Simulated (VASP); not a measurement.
# MnS: structure and properties in VASP, part 5 of 5

Wanted: the relaxed cell of MnS and its properties. The start cell is built, not measured: it takes the structure of a Materials Project entry for MnSe (space group 225 there), with some of its atoms replaced by other elements, volume scaled by an estimate.

VASP 6.6.1, plane waves and PAW; the level of theory is named at each step.

So far, gap on the k-mesh (eV): step 2 (relaxing cell and atoms (r2SCAN + U)) 0.946; step 3 (second relaxation) 0.944; step 6 (density of states (r2SCAN + U)) 0.878. The relaxed cell has a = 5.250 Å (conventional setting).

### Step 8. Elastic tensor by finite strains (r2SCAN + U)

Level of this step: r2SCAN, DFT+U (Mn d 2 eV), spin-polarised from a ferromagnetic start; plane waves and PAW (Mn_pv, S) (VASP).

IBRION = 6 with ISIF = 3 strains the cell both ways at fixed fractional positions, and adds the ions' share afterwards from the force constants. Stress converges slowly with the basis, so the cutoff is raised.

The input, INCAR:

```
SYSTEM = MnS
PREC = Accurate
ENCUT = 500
EDIFF = 1E-07
NELM = 100
ISMEAR = 0
SIGMA = 0.05
LREAL = .FALSE.
ALGO = Normal
METAGGA = R2SCAN
LASPH = .TRUE.
ISPIN = 2
MAGMOM = 4.593 0.099
LDAU = .TRUE.
LDAUTYPE = 2
LDAUL = 2 -1
LDAUU = 2 0
LDAUJ = 0 0
LDAUPRINT = 1
LMAXMIX = 4
LORBIT = 11
LWAVE = .FALSE.
LCHARG = .FALSE.
IBRION = 6
NFREE = 2
POTIM = 0.015
ISIF = 3
NSW = 1
```

The input, POSCAR:

```
MnS
1.0
    0.0000000000      2.6248614302      2.6248614302
    2.6248614302      0.0000000000      2.6248614302
    2.6248614302      2.6248614302      0.0000000000
Mn S
1 1
Direct
    0.0000000000      0.0000000000      0.0000000000
    0.5000000000      0.5000000000      0.5000000000
```

The input, KPOINTS:

```
Automatic mesh
0
Gamma
7 7 7
0 0 0
```

The projector-augmented-wave data sets are Mn_pv and S (PBE family, release 64).

Command:

```bash
$ mpirun -np 1 vasp_std
```

The log of the run:

```text
[... set-up lines as in an earlier step ...]
 entering main loop
       N       E                     dE             d eps       ncg     rms          rms(c)
DAV:   1     0.132534903255E+03    0.13253E+03   -0.10853E+04  1224   0.130E+03
DAV:   2    -0.211596649741E+02   -0.15369E+03   -0.14816E+03  1347   0.344E+02
DAV:   3    -0.277937701769E+02   -0.66341E+01   -0.65990E+01  1417   0.790E+01
DAV:   4    -0.278912468674E+02   -0.97477E-01   -0.97454E-01  1474   0.952E+00
[...]
DAV:  17    -0.243850166542E+02    0.16577E-06   -0.21135E-08   663   0.151E-03    0.800E-04
DAV:  18    -0.243850163811E+02    0.27303E-06   -0.83248E-09   663   0.138E-03    0.251E-04
DAV:  19    -0.243850163928E+02   -0.11679E-07   -0.17734E-09   649   0.343E-04
   1 F= -.24385016E+02 E0= -.24385016E+02  d E =-.116672E-15  mag=     5.0000
[...]
2 F= -.24382674E+02 E0= -.24382674E+02  d E =-.129354E-26  mag=     5.0000
[...]
3 F= -.24379575E+02 E0= -.24379575E+02  d E =-.243126E-23  mag=     5.0000
[...]
4 F= -.24382680E+02 E0= -.24382680E+02  d E =-.129003E-26  mag=     5.0000
[...]
soft stop encountered!  aborting job ...
   5 F= -.24379573E+02 E0= -.24379573E+02  d E =-.244139E-23  mag=     5.0000
 Finite differences progress:
  Degree of freedom:   2/  8
  Displacement:        2/  2
  Total:               4/ 16
 deleting file STOPCAR
```

Run time: 21 min. Hardware: 1 MPI rank of AMD EPYC 7R43, shared host; peak memory 0.18 GiB.

The run was stopped at its time limit, by a STOPCAR file.

More ranks or a longer limit would be the way on.

### Step 9. Band structure (r2SCAN + U), changed input

The mesh alone shows little of the dispersion and can miss band extrema, so KPOINTS_OPT adds a path through the symmetry points after the self-consistent cycle. Some settings are moved from the usual, to see what they do.

The input, INCAR:

```
SYSTEM = MnS
PREC = Accurate
ENCUT = 800
EDIFF = 1E-06
NELM = 100
ISMEAR = 0
SIGMA = 0.05
LREAL = .FALSE.
ALGO = Normal
METAGGA = R2SCAN
LASPH = .FALSE.
ISPIN = 2
MAGMOM = 4.593 0.099
LDAU = .TRUE.
LDAUTYPE = 2
LDAUL = 2 -1
LDAUU = 2 0
LDAUJ = 0 0
LDAUPRINT = 1
LMAXMIX = 4
LORBIT = 11
LWAVE = .FALSE.
LCHARG = .FALSE.
```

POSCAR is that of step 8.

The input, KPOINTS:

```
Automatic mesh
0
Gamma
9 9 9
0 0 0
```

The input, KPOINTS_OPT:

```
Line mode
16
Line-mode
Reciprocal
  0.00000000   0.00000000   0.00000000 GAMMA
  0.50000000   0.00000000   0.50000000 X

  0.50000000   0.00000000   0.50000000 X
  0.50000000   0.25000000   0.75000000 W

  0.50000000   0.25000000   0.75000000 W
  0.37500000   0.37500000   0.75000000 K

  0.37500000   0.37500000   0.75000000 K
  0.00000000   0.00000000   0.00000000 GAMMA

  0.00000000   0.00000000   0.00000000 GAMMA
  0.50000000   0.50000000   0.50000000 L

  0.50000000   0.50000000   0.50000000 L
  0.62500000   0.25000000   0.62500000 U

  0.62500000   0.25000000   0.62500000 U
  0.50000000   0.25000000   0.75000000 W

  0.50000000   0.25000000   0.75000000 W
  0.50000000   0.50000000   0.50000000 L

  0.50000000   0.50000000   0.50000000 L
  0.37500000   0.37500000   0.75000000 K

  0.62500000   0.25000000   0.62500000 U
  0.50000000   0.00000000   0.50000000 X
```

Command:

```bash
$ mpirun -np 1 vasp_std
```

The log of the run:

```text
[... set-up lines as in an earlier step ...]
 entering main loop
       N       E                     dE             d eps       ncg     rms          rms(c)
DAV:   1     0.164429610139E+03    0.16443E+03   -0.13587E+04  2100   0.184E+03
DAV:   2    -0.195856303295E+02   -0.18402E+03   -0.17622E+03  2317   0.412E+02
DAV:   3    -0.277830536360E+02   -0.81974E+01   -0.81389E+01  2569   0.920E+01
DAV:   4    -0.278975951128E+02   -0.11454E+00   -0.11446E+00  2506   0.112E+01
[...]
DAV:  14    -0.243882022908E+02   -0.64329E-05   -0.13847E-05  2387   0.526E-02    0.163E-02
DAV:  15    -0.243882033783E+02   -0.10875E-05   -0.38367E-06  2282   0.286E-02    0.468E-03
DAV:  16    -0.243882029523E+02    0.42600E-06   -0.31795E-07  1240   0.718E-03
   1 F= -.24388203E+02 E0= -.24388203E+02  d E =-.836117E-22  mag=     5.0000
 Start KPOINTS_OPT (optional k-point list driver)
k-point batch [1-35\160]
       N       E                     dE             ncg
DAV:   1    -0.227497578172E+04   -0.26896E+05     2100
DAV:   2    -0.827275558979E+04   -0.59978E+04     2303
DAV:   3    -0.850073132453E+04   -0.22798E+03     2499
DAV:   4    -0.850409252565E+04   -0.33612E+01     2689
DAV:   5    -0.850416611316E+04   -0.73588E-01     2669
DAV:   6    -0.850416870045E+04   -0.25873E-02     2648
DAV:   7    -0.850416881407E+04   -0.11363E-03     2701
DAV:   8    -0.850416881955E+04   -0.54706E-05     2484
DAV:   9    -0.850416881990E+04   -0.35828E-06     2058
k-point batch [36-70\160]
       N       E                     dE             ncg
```

Wall time 11 min (1 MPI rank).

The run was cut off at its time limit.

The self-consistent loop had finished, and the limit fell in the path of KPOINTS_OPT; fewer path points or more time would be the way on.

The mesh holds 35 irreducible points against 20.

### Step 10. What came out

```json
{
  "relaxed volume": "18.09 Å³/atom",
  "relaxed conventional cell a, b, c": "5.250, 5.250, 5.250 Å",
  "space group after relaxing, within 0.02 Å": "Fm-3m (No. 225)",
  "moment of the cell (7×7×7 mesh)": "5 μB",
  "largest site moment (7×7×7 mesh)": "4.59 μB on Mn1",
  "band gap": "0.822 eV, between opposite spins",
  "gap among the points of the DOS mesh alone, an upper bound": "0.878 eV"
}
```

What this shows: With r2SCAN + U, MnS relaxes to 18.09 Å³/atom in space group Fm-3m, has a gap of 0.822 eV between states of opposite spin and keeps moments of up to 4.59 μB (7×7×7 mesh). Not obtained: elastic tensor by finite strains (r2SCAN + U), because the run hit its time limit. Not obtained: band structure (r2SCAN + U), changed input, because the run hit its time limit. Bands along the symmetry lines (r2SCAN + U), spin up: The path shows an indirect gap of 1.29 eV (valence top at L, conduction bottom at X). The least direct gap is 3.49 eV. Bands along the symmetry lines (r2SCAN + U), spin down: On this path the gap is indirect, 2.15 eV, with the valence top at Γ and the conduction bottom at X. The least direct gap is 3.59 eV. Bands along the symmetry lines (r2SCAN + U), try 2, spin up: The path shows an indirect gap of 1.29 eV (valence top at L, conduction bottom at X). The least direct gap is 3.49 eV. Bands along the symmetry lines (r2SCAN + U), try 2, spin down: The path shows an indirect gap of 2.15 eV (valence top at Γ, conduction bottom at X). The least direct gap is 3.59 eV. Semilocal functionals usually underestimate gaps. Only the typed magnetic starts were tried, so the magnetic ground state may differ and with it the other results. Only ferromagnetic starts were used, while the crystal orders antiferromagnetically, so what depends on the order belongs to another state. No search among competing phases was made. All values are for a static lattice at zero temperature.

Computed beside measured:

| quantity | measured | r2SCAN, DFT+U |
| --- | --- | --- |
| lattice constant a (Å) | 5.224 | 5.250 (+0.5 %) |

Measured values from arxiv:2101.01947 (2021).

**Verdict.** The lattice constant a is off by +0.5 %. The runs are ferromagnetic and the sample is antiferromagnetic, so the match is not graded. Zero-point motion and thermal expansion are not in the computed lattice constants.

[Lines on the potential files, build, host, timing and source positions are cut from VASP's logs without a mark.]

[Logs are printed without paths, hosts, clocks, repeated set-up lines and the standing remarks that a program may print on its own settings, such as how far it seeks lower states.]

[Hosts, paths, dates, database ids (printed as entryN), source tags and the programs' standing remarks are cut or masked in the printed files.]

[A measured line is paired with the nearest computed mode of its activity, which favours agreement.]

[In band tables of VASP the shares of atoms and orbitals are scaled to a sum of 1 inside the atoms' spheres.]
